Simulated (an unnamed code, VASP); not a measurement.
# Cross-check of CdS (Hawleyite) between VASP and the unnamed code, part 2 of 2

One calculation is typed for both programs; each brings its own data sets and cutoff. How far apart do they land?

VASP 6.6.1 and the unnamed code.

So far. Step 3 (unnamed code: single point, LDA): The run ends at a pressure of -2.46 GPa.

### 6. VASP: band structure, LDA (continued)

Level of this step: LDA; plane waves and PAW (Cd, S) (VASP).

Numbers of over 12 decimals in the logs are rounded to 6 here.

OUTCAR, selected parts (step 6):

```text
  Total       -0.9268991     -0.6710642     -0.5862701      0.4394381     -0.3987287      0.1024786
  in kB      -29.9314059    -21.6699896    -18.9318222     14.1903249    -12.8757383      3.3092375
  external PRESSURE =     -23.5110726 kB  Pullay stress =       0.0000000 kB

 POSITION                                       TOTAL-FORCE (eV/Angst)
 -----------------------------------------------------------------------------------
      0.00000      0.00000      0.00000         0.147100     -0.024220     -0.155987
      1.47145      1.44728      1.44025        -0.147100      0.024220      0.155987
 -----------------------------------------------------------------------------------
    total drift:                                0.000094      0.000013     -0.000113

  FREE ENERGIE OF THE ION-ELECTRON SYSTEM (eV)
  ---------------------------------------------------
  free  energy   TOTEN  =        -7.3789493400 eV

  energy  without entropy=       -7.3789469551  energy(sigma->0) =       -7.37894815

[... 3 further parts left out ...]
[key lines of the parts left out:]
E-fermi :   1.6239
```

Spin-orbit coupling is off here; it would split degenerate levels. The path and its labels are those of the sheared lattice, so a letter need not mean the same point as in the unstrained cell.

### 7. The unnamed code: band structure, LDA

The same cell, functional (in two slightly different forms), mesh and smearing now go to the unnamed code, which takes its cutoff from its data sets.

The cell comes out of the VASP series on this material, whose earlier steps may have relaxed, scaled or displaced it; both programs get it as it stands.

Input file input.yaml:

```yaml
crystal:
  lattice:
    - [-0.052987, 2.935592, 2.892454]
    - [2.983948, -0.005219, 2.844686]
    - [2.954852, 2.858728, 0.023877]
  atoms:
    - { symbol: Cd, position: [0.0, 0.0, 0.0] }
    - { symbol: S, position: [0.25, 0.25, 0.25] }
hamiltonian:
  xc: lda
  pseudopotentials: { kind: paw }
kpoints:
  mp_grid: { grid: [7, 7, 7] }
  band_path:
    path:
      - [0.0, 0.5, 0.0]
      - [0.0, 0.4, 0.0]
      - [0.0, 0.26667, 0.0]
      - [0.0, 0.13333, 0.0]
      - [0.0, 0.0, 0.0]
      - [0.1, 0.0, 0.0]
      - [0.2, 0.0, 0.0]
      - [0.33333, 0.0, 0.0]
      - [0.46667, 0.0, 0.0]
      - [0.43333, 0.43333, 0.0]
      - [0.3, 0.3, 0.0]
      - [0.16667, 0.16667, 0.0]
      - [0.06667, 0.06667, 0.0]
      - [-0.03333, -0.03333, -0.03333]
      - [-0.16667, -0.16667, -0.16667]
      - [-0.3, -0.3, -0.3]
      - [-0.43333, -0.43333, -0.43333]
      - [-0.46667, 0.0, -0.46667]
      - [-0.36667, 0.0, -0.36667]
      - [-0.23333, 0.0, -0.23333]
      - [-0.1, 0.0, -0.1]
      - [0.0, 0.0, 0.0]
      - [0.0, -0.13333, -0.13333]
      - [0.0, -0.26667, -0.26667]
      - [0.0, -0.36667, -0.36667]
      - [0.0, -0.5, -0.5]
      - [0.0, 0.0, -0.4]
      - [0.0, 0.0, -0.26667]
      - [0.0, 0.0, -0.13333]
      - [0.0, 0.0, 0.0]
    npoints: 1
scf:
  occupations: { method: fermi_dirac, width: 0.05 }
  n_extra_bands: 7
output:
  forces: true
  stress: true
  eigenvalues: true
  write_density: true
  write_potential: true
  elf: true
  volumetric_format: npy
```

On the command line:

```
$ dft run input.yaml --threads 2 --pin off --max-ram 4608MiB --backend cpu --events-out ev --progress --plain --runs-dir out
```

The log of the run:

```text
[...]
Crystal: 2 atoms, lattice volume = 49.615 Å³
Basis set: ecut = 420 eV, 959 PW (Γ)
Bands: 20, of which v1, the nominal top of the filled ones, is band 13 counted from 1 (12 counted from 0)
Symmetry: 1 space group operations
[...]
k-points: 172 of 343 (time reversal used)
[...]
k-point 0: bands = [... 9 lower, -0.6383, 6.5178, 6.6385, 6.7147, 7.4850, 12.7200, 13.0287, 13.2039, ... 3 higher]
  k-point 1: bands = [... 9 lower, -0.6435, 5.3645, 6.3856, 6.4837, 8.5151, 12.7606, 13.0172, 13.3037, ... 3 higher]
  k-point 2: bands = [... 9 lower, -0.6379, 3.6787, 6.0192, 6.1477, 9.2249, 12.8544, 13.3554, 13.6288, ... 3 higher]
  k-point 171: bands = [... 9 lower, -0.2504, 2.2900, 5.0955, 5.8949, 10.3105, 12.7189, 13.7936, 14.1642, ... 3 higher]
[key lines of the parts left out:]
SCF converged after 6 iterations
Free energy (F): -8988.613066 eV
Fermi energy:    7.110736 eV
P = ⅓ Tr σ = -2.3968 GPa (-23.968 kbar)
```

The job ended after 16 s (2 threads of Arm Neoverse N1, shared host; peak memory 0.44 GiB; 32 s of CPU time).

### 8. Side by side

The two programs side by side:

```tsv
quantity	unnamed code	VASP	difference
pressure (GPa)	-2.40	-2.35	-0.05
gap over the path points (eV)	0.770	0.796	-0.026
```

Forces (eV/Å; atoms numbered as in POSCAR):

```tsv
atom	unnamed code x, y, z	VASP x, y, z
Cd1	0.138, -0.022, -0.146	0.147, -0.024, -0.156
S2	-0.138, 0.022, 0.146	-0.147, 0.024, 0.156
```

Levels at points of the path, from each program's valence-band top (eV; 4 filled, then empty):

```tsv
k (reciprocal lattice)	unnamed code	VASP
0.000 0.500 0.000	-6.98 -4.59 -0.93 -0.79 2.66 6.62 6.79	-6.99 -4.59 -0.93 -0.79 2.69 6.64 6.81
0.000 0.400 0.000	-7.16 -4.18 -0.86 -0.72 2.67 6.55 6.83	-7.18 -4.18 -0.86 -0.73 2.69 6.57 6.85
0.000 0.267 0.000	-7.36 -2.85 -0.58 -0.49 2.50 5.98 6.74	-7.37 -2.85 -0.58 -0.50 2.52 6.01 6.76
0.000 0.133 0.000	-7.36 -1.27 -0.25 -0.21 1.73 5.98 6.31	-7.38 -1.27 -0.25 -0.21 1.75 6.00 6.33
0.000 0.000 0.000	-7.35 -0.20 -0.08 0.00 0.77 6.00 6.31	-7.37 -0.20 -0.08 0.00 0.80 6.03 6.34
0.100 0.000 0.000	-7.35 -0.97 -0.19 -0.07 1.46 5.85 6.44	-7.37 -0.96 -0.19 -0.07 1.48 5.87 6.46
0.200 0.000 0.000	-7.36 -2.14 -0.38 -0.25 2.24 5.72 6.69	-7.37 -2.14 -0.38 -0.25 2.27 5.75 6.72
0.333 0.000 0.000	-7.33 -3.62 -0.67 -0.51 2.72 6.21 6.83	-7.35 -3.62 -0.68 -0.51 2.74 6.24 6.85
0.467 0.000 0.000	-7.04 -4.53 -0.84 -0.65 2.78 6.70 6.92	-7.05 -4.54 -0.84 -0.65 2.80 6.72 6.94
0.433 0.433 0.000	-6.96 -3.85 -2.12 -1.90 3.20 3.96 8.78	-6.97 -3.85 -2.12 -1.90 3.19 3.97 8.81
```

The forces differ by 7.7 meV/Å r.m.s., which is 6.2 % of the r.m.s. force of 0.12 eV/Å (both taken over all components). Among the levels compared (up to four filled and three empty ones at each point), filled levels agree within 18 meV and empty ones within 44 meV. The unnamed code's pressure holds a Pulay correction of 0.02 GPa; VASP's holds none.

### 9. Results

```yaml
difference_in_gap_on_the_k_mesh_single_point_lda: -0.027 eV
difference_in_gap_over_the_path_points_band_structure_lda: -0.026 eV
r_m_s_force_difference_band_structure_lda: 7.7 meV/Å
```

In words: The r.m.s. force difference is 7.7 meV/Å (band structure, LDA), within the 12 meV/Å picked in this series as the mark of a large difference. For single point, LDA: no further run halves the difference in gap on the k mesh; only the unnamed code's side was varied. The all-electron run, which needs no data set, lies 0.028 eV from VASP and 0.0015 eV from the unnamed code's PAW result, so it sides with the unnamed code. How closely two codes agree says nothing of how well the functional describes the real material.

[Lines on the potential files, build, host, timing and source positions are cut from VASP's logs without a mark.]

[Logs are printed without paths, hosts, clocks, repeated set-up lines and the standing remarks that a program may print on its own settings, such as how far it seeks lower states.]

[Hosts, paths, dates, database ids (printed as entryN), source tags and the programs' standing remarks are cut or masked in the printed files.]
